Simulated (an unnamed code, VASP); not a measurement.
# ZnSe (Stilleite): VASP beside the unnamed code, part 2 of 2

Wanted: the spread between two codes on one cell, functional and k mesh. The cell is taken from a series of runs on this material, whose earlier steps may have relaxed, scaled, displaced or heated it; both programs get it as it stands.

VASP 6.6.1 and the unnamed code.

So far: Set-up; VASP: zone-centre phonons, LDA.

## 3. The unnamed code: zone-centre phonons, LDA

Level of this step: the unnamed code beside VASP: Kohn-Sham DFT, plane waves, LDA (unnamed code).

The unnamed code runs on its PAW soft_1 files.

The same cell, functional (in two slightly different forms) and mesh now go to the unnamed code, which takes its cutoff from its data sets.

Input file input.yaml:

```yaml
crystal:
  lattice:
    - [0.0, 2.7836754274, 2.7836754274]
    - [2.7836754274, 0.0, 2.7836754274]
    - [2.7836754274, 2.7836754274, 0.0]
  atoms:
    - { symbol: Zn, position: [0.0, 0.0, 0.0] }
    - { symbol: Se, position: [0.75, 0.75, 0.75] }
kpoints:
  mp_grid: { grid: [12, 12, 12] }
hamiltonian:
  xc: lda
  pseudopotentials: { kind: paw, paw: { folder: soft_1 }, xc_functional: pbe }
scf:
  occupations: { method: fixed }
output:
  eigenvalues: true
phonons:
  method: dfpt
  dielectric: true
  rigid_motions: translations
  raman: true
```

The run is started by

```bash
> dft run input.yaml --threads 4 --pin off --max-ram 10240MiB --backend cpu --events-out ev --progress --plain --runs-dir out
```

Numbers of over 12 decimals in the logs are rounded to 6 here.

The program printed:

```text
Engine: dft, x86_64-unknown-linux-gnu
Pseudopotentials: kind: paw
Pseudopotential: Zn, paw, valence charge 12, recommended cutoff 420 eV (normal), soft_1/Zn.paw
Pseudopotential: Se, paw, valence charge 16, recommended cutoff 420 eV (normal), soft_1/Se.paw
Functional definition: SPW92
  exchange = slater_x
  correlation = pw_c
Crystal: 2 atoms, lattice volume = 43.141 Å³
Basis set: ecut = 420 eV, 869 PW (Γ), exchange–correlation on 54×54×54 points (8 copies of the dense FFT grid, shifted against one another)
Bands: 18, of which v1, the nominal top of the filled ones, is band 14 counted from 1 (13 counted from 0)
Symmetry: 24 space group operations
k-points: 280 of 1728 (irreducible under 4 space group operations, time reversal used)
Non-local potential: Zn, projectors of the file, l = 0: 2, l = 1: 2, l = 2: 3, l = 3: 1
Non-local potential: Se, projectors of the file, l = 0: 2, l = 1: 2, l = 2: 3, l = 3: 1
PAW form: soft (Blöchl's): semilocal exchange-correlation on the pseudo side does not see the compensation charge
PAW frozen core: Zn, regenerated for the run's functional, and the local potential with it (the file was generated under x = pbe(κ = 0.804, μ = 0.219515), c = pbe(β = 0.066725))
PAW frozen core: Se, regenerated for the run's functional, and the local potential with it (the file was generated under x = pbe(κ = 0.804, μ = 0.219515), c = pbe(β = 0.066725))
PAW one-centre angular grid: Zn, 590 points (default); XC on 64 Gauss nodes
PAW one-centre angular grid: Se, 590 points (default); XC on 64 Gauss nodes
Initial density: superposition of atomic densities (chi_scale 0.1, normalization cell, long waves kept (reshape's long-wave potential 0.00 eV rms))
Initial wavefunctions: pseudopotential atomic-orbital guess
Functional: x = slater, c = lda
SCF iter   1: F=—  HF=-8631.206150 eV  |F-HF|=—  |Δ(HF+E_count)|=         —  Δρ=5.96e-2  dr2=9.82e-1  ethr=3.10e-3  ⟨swp⟩=4.3  Hψ=24221  notcnv=0  defer=445
preconditioner: auto → none  [insulator: Δε(μ)=1.235 eV  Ē_g=13.023 eV  n_scr=14 (ndim 8)  ℏωp=24.0 eV  f_vac=0.036  ε∞_Penn≈4.4]
SCF iter   2: F=—  HF=-8630.954662 eV  |F-HF|=—  |Δ(HF+E_count)|=   2.51e-1  Δρ=2.69e-2  dr2=1.91e-1  ethr=3.10e-3  ⟨swp⟩=3.0  Hψ=11112  notcnv=0  defer=507
SCF iter   3: F=—  HF=-8630.869254 eV  |F-HF|=—  |Δ(HF+E_count)|=   8.54e-2  Δρ=1.17e-2  dr2=3.11e-2  ethr=6.83e-4  ⟨swp⟩=2.0  Hψ=10067  notcnv=0  defer=525
SCF iter   4: F=—  HF=-8630.861149 eV  |F-HF|=—  |Δ(HF+E_count)|=   8.11e-3  Δρ=2.75e-3  dr2=1.79e-3  ethr=1.11e-4  ⟨swp⟩=2.3  Hψ=10138  notcnv=0  defer=544
SCF iter   5: F=—  HF=-8630.861452 eV  |F-HF|=—  |Δ(HF+E_count)|=   3.02e-4  Δρ=9.97e-4  dr2=2.97e-4  ethr=6.38e-6  ⟨swp⟩=2.1  Hψ=8228  notcnv=0  defer=550
SCF iter   6: F=—  HF=-8630.861500 eV  |F-HF|=—  |Δ(HF+E_count)|=   4.85e-5  Δρ=6.21e-5  dr2=1.15e-6  ethr=1.06e-6  ⟨swp⟩=2.0  Hψ=9530  notcnv=0  defer=550
SCF iter   7: F=—  HF=-8630.861499 eV  |F-HF|=—  |Δ(HF+E_count)|=   1.83e-6  Δρ=2.13e-5  dr2=2.07e-7  ethr=4.10e-9  ⟨swp⟩=2.0  Hψ=8960  notcnv=0  defer=96
SCF iter   8: F=—  HF=-8630.861499 eV  |F-HF|=—  |Δ(HF+E_count)|=   8.63e-8  Δρ=8.04e-6  dr2=1.41e-8  ethr=7.38e-10  ⟨swp⟩=2.0  Hψ=8728  notcnv=0  defer=96
SCF iter   9: F=—  HF=-8630.861499 eV  |F-HF|=—  |Δ(HF+E_count)|=   3.22e-9  Δρ=7.07e-7  dr2=1.19e-10  ethr=5.05e-11  ⟨swp⟩=2.4  Hψ=7763  notcnv=0  defer=92
SCF iter  10: F=-8630.861499 eV  HF=-8630.861499 eV  |F-HF|=1.82e-12  |Δ(HF+E_count)|=  6.37e-11  Δρ=6.00e-8  dr2=5.17e-13  ethr=1.00e-12  ⟨swp⟩=8.0  Hψ=31783  notcnv=0
SCF 1 converged in 10 iterations: F = -8630.861499 eV  dr2 = 5.17e-13
  greatest PAW one-centre occupation: 1.000 electrons in one spin orbital (limit 2), on the Se atom at site 1 (counted from 0), in its partial waves of l = 2
NSCF: frozen V_eff on 1 k-points
DFPT response loops at Γ: preconditioner auto → none (the input reference at scf.mixing.eps_inf says where Resta's filter doesn't serve); β = 0.50; Broyden in place of MSR1
── the response to a field inside a basis, on 14×14×14 k-points: an SCF that follows is theirs, and a resumed run solves both again ──
Bands: 15, of which v1, the nominal top of the filled ones, is band 14 counted from 1 (13 counted from 0)
k-points: 280
Initial density: handed on by an earlier stage of this run
Initial wavefunctions: pseudopotential atomic-orbital guess (no wavefunctions were taken with the density)
Eigensolver: Dense (280 Hₖ)
SCF iter   1: F=—  HF=-8630.860056 eV  |F-HF|=—  |Δ(HF+E_count)|=         —  Δρ=1.40e-4  dr2=2.66e-6  ethr=1.00e-1
preconditioner: auto → none  [insulator: Δε(μ)=1.279 eV  Ē_g=9.699 eV  n_scr=14 (ndim 8)  ℏωp=24.0 eV  f_vac=0.093  ε∞_Penn≈7.1]
SCF iter   2: F=—  HF=-8630.860055 eV  |F-HF|=—  |Δ(HF+E_count)|=   1.55e-6  Δρ=1.55e-4  dr2=4.45e-6  ethr=9.49e-9
SCF iter   3: F=—  HF=-8630.860056 eV  |F-HF|=—  |Δ(HF+E_count)|=   1.32e-6  Δρ=1.10e-4  dr2=3.06e-6  ethr=9.49e-9
SCF iter   4: F=—  HF=-8630.860054 eV  |F-HF|=—  |Δ(HF+E_count)|=   1.64e-6  Δρ=1.12e-5  dr2=2.84e-8  ethr=9.49e-9
SCF iter   5: F=—  HF=-8630.860054 eV  |F-HF|=—  |Δ(HF+E_count)|=   5.57e-9  Δρ=2.04e-6  dr2=7.83e-10  ethr=1.01e-10
SCF iter   6: F=-8630.860054 eV  HF=-8630.860054 eV  |F-HF|=1.82e-12  |Δ(HF+E_count)|=  5.46e-11  Δρ=2.20e-7  dr2=7.85e-12  ethr=2.80e-12
SCF 1 converged in 6 iterations: F = -8630.860054 eV  dr2 = 7.85e-12
DFPT response loops at Γ: mixed as the last ones told, above
DFPT response loops at Γ: mixed as the last ones told, above
WARN: field response: ε∞ stands inside a basis, on 14×14×14 points; the force constants stand on the 12×12×12 k-mesh, whose period is 12.18 times the interband length at k = (0.0000, 0.0000, 0.0000), direct gap 1.247 eV, under 14: take them and everything formed from them as unconverged, and compare with a denser kpoints.mp_grid
SCF converged after 10 iterations
Free energy (F): -8630.861499 eV
Harris-Foulkes:  -8630.861499 eV  (|F-HF|=1.82e-12)
Internal energy: -8630.861499 eV  (E = F + TS)
E sigma→0 (E₀):  -8630.861499 eV
Fermi energy:    6.957139 eV
--- Per-component energies (eV) ---
  E_band       = -384.573367
  E_kinetic    = 260.685119
  E_local      = -4768.625423  (includes V_loc(G=0)·N_el)
  E_nonlocal   = 471.742057
  E_hartree    = 2205.747317
  E_xc         = -163.143160
  E_vxc        = -143.022409  (∫ρ·V_xc dr)
  E_paw        = -3871.103476  (= ΣΔE_a)
  E_vpaw       = -616.846731  (= ΣTr[D̂ρ^β])
  E_aug_tail   = -0.000619  (compensation charges beyond the density's cutoff)
  E_ewald      = -2769.937817
  E_core_change = 3.774503  (= ΣΔE_core)
  E_smearing   = -0.000000  (= −TS)
  E_closure    = -0.000000  (closes the sum)
  Σ components = -8630.861499   (vs F -8630.861499, Δ=0.00e0)
--- Band table (eV; the first three rows and the last of 280) ---
  k-point 0: bands = [... 10 lower, 0.5018, 6.9571, 6.9571, 6.9571, 8.2039, 12.6539, 12.6539, 12.6539]
  k-point 1: bands = [... 10 lower, 0.5009, 6.1518, 6.8776, 6.8776, 8.8493, 12.5880, 12.7854, 12.7854]
  k-point 2: bands = [... 10 lower, 0.4996, 4.9175, 6.6758, 6.6758, 9.4944, 12.7575, 13.0855, 13.0855]
  k-point 279: bands = [... 10 lower, 0.8476, 1.9404, 3.9327, 3.9994, 12.3058, 12.6434, 13.8858, 14.5188]
--- Phonons (Γ-DFPT): 2 representative perturbations + reference, on 280 of 1728 k-points (Σ response iterations 7) ---
  k mesh reduced under 4 symmetry operations, with k and −k counted as one. Each operation leaves every solved perturbation unchanged. A smaller set is not considered because the run solves the response to a homogeneous field
  ASR residual: 4.241e-5 → 0.000e0 eV/Å²; symmetrization residual: 4.551e-6 eV/Å²
  ASR residual per site (eV/Å²): 2.48e-5 4.24e-5
  Γ frequencies (cm⁻¹): 0.00 0.00 0.00 217.80 217.80 217.80
  ε∞ (high-frequency dielectric tensor):
        7.507223     0.000000     0.000000
        0.000000     7.507223     0.000000
        0.000000     0.000000     7.507223
  ε⁰ (static dielectric tensor: ions relaxed, cell fixed):
       10.112377     0.000000    -0.000000
        0.000000    10.112377     0.000000
       -0.000000     0.000000    10.112377
  ε⁰ − ε∞ (ionic part):
        2.605154     0.000000    -0.000000
        0.000000     2.605154     0.000000
       -0.000000     0.000000     2.605154
  softest optical mode at Γ: 217.80 cm⁻¹; the repairs (sum rule, projections) moved no ω² at Γ by more than (0.51 cm⁻¹)²
  Born effective charges Z* (e; rows j = field, columns β = displacement):
    site 0:
         1.96856    0.00000   -0.00000
         0.00000    1.96856   -0.00000
         0.00000    0.00000    1.96856
    site 1:
        -1.96856   -0.00000    0.00000
        -0.00000   -1.96856    0.00000
        -0.00000   -0.00000   -1.96856
  Z* charge neutrality: 3.472e-4 e pre-enforcement
  solved inside a basis spanned on kpoints, on 14×14×14 k-points transformed towards the longest dipole: ε∞ is read to err by 2.0e-2, Z* by 1.7e-2 e (field_mesh: kpoints solves on kpoints); Z* is corrected for what the basis lacks
  Raman tensors (in the event stream and the table raman_tensors.tsv): an entry may err by 1.1e-2 Å², one of the second-order susceptibility by 6.0e-1 pm/V (basis, points and sum rule); their sum over the sites missed zero by 9.816e-6 Å² ahead of its enforcement
  optical modes at Γ without the LO–TO term, one row a degenerate level:
      ω (cm⁻¹)  modes    IR ((D/Å)²/amu)  static Raman (Å⁴/amu)  depolarisation
        217.80      3             7.4987                 2.1579           0.750
  optical modes at Γ + LO–TO along q̂ = [1.0000, 0.0000, 0.0000]:
      ω (cm⁻¹)  modes    IR ((D/Å)²/amu)  static Raman (Å⁴/amu)  depolarisation
        217.80      2             4.9992                 1.4386           0.750
        252.78      1             2.4996                18.0309           0.750
  optical modes at Γ + LO–TO along q̂ = [0.0000, 1.0000, 0.0000]:
      ω (cm⁻¹)  modes    IR ((D/Å)²/amu)  static Raman (Å⁴/amu)  depolarisation
        217.80      2             4.9992                 1.4386           0.750
        252.78      1             2.4996                18.0309           0.750
  optical modes at Γ + LO–TO along q̂ = [0.0000, 0.0000, 1.0000]:
      ω (cm⁻¹)  modes    IR ((D/Å)²/amu)  static Raman (Å⁴/amu)  depolarisation
        217.80      2             4.9992                 1.4386           0.750
        252.78      1             2.4996                18.0309           0.750
```

Wall time 4.9 min (4 threads of Intel Xeon at 2.70GHz, shared host); peak memory 2.2 GiB.

The column dr2 measures how far the density is from self-consistency, as an energy; F and HF (Harris–Foulkes) agree once it is small.

## 4. Differences

Known differences besides the potentials themselves: fixed occupations in the unnamed code, narrow Gaussian smearing in VASP; VASP's response is taken on the typed mesh, the unnamed code refines its own for the field response alone; the data sets hold 28 valence electrons in the unnamed code (on its PAW soft_1 files) and 18 in VASP; the cutoff is 420 eV in the unnamed code and 500 eV in VASP; VASP's log shows a relativistic correction to its local exchange, the unnamed code's none. Total energies have different zeros and are not compared.

Compared:

| quantity | unnamed code | VASP | difference |
| --- | --- | --- | --- |
| ε∞ xx | 7.51 | 7.52 | -0.13 % |
| ε∞ yy | 7.51 | 7.52 | -0.13 % |
| ε∞ zz | 7.51 | 7.52 | -0.13 % |
| Born charge of Zn1 (mean of the diagonal) (e) | 1.97 | 1.97 | 0.00 |
| Born charge of Se2 (mean of the diagonal) (e) | -1.97 | -1.97 | 0.00 |
| optical mode 1 to 3 (cm⁻¹) | 217.8 | 219.3 | -0.67 % |

Modes are paired by rising frequency, not by their patterns, so a pair may set unlike modes beside each other; they are those without the splitting of longitudinal modes.

## 5. Outcome

| Quantity | Value |
| --- | --- |
| r.m.s. difference of the optical zone-centre modes, each program's sorted by frequency (zone-centre phonons, LDA) | 1.5 cm⁻¹ |
| difference in optical mode 1 to 3 (zone-centre phonons, LDA) | -0.7 % |

What this shows: The r.m.s. difference of the optical zone-centre modes, each program's sorted by frequency is 1.5 cm⁻¹ (zone-centre phonons, LDA). The data sets hold unlike numbers of valence electrons (28 in the unnamed code and 18 in VASP), so part of the differences may come from the potentials. Among the rows given in per cent, the largest difference of the zone-centre phonons, LDA pair is in optical mode 1 to 3, -0.7 %. Such differences can come from data sets, numerical settings and the points named under the comparisons, not from the functional's error against experiment.

[Lines on the potential files, build, host, timing and source positions are cut from VASP's logs without a mark.]

[Logs are printed without paths, hosts, clocks, repeated set-up lines and the standing remarks that a program may print on its own settings, such as how far it seeks lower states.]

[Hosts, paths, dates, database ids (printed as entryN), source tags and the programs' standing remarks are cut or masked in the printed files.]

[VASP runs that did not converge can be left out without a line of their own.]
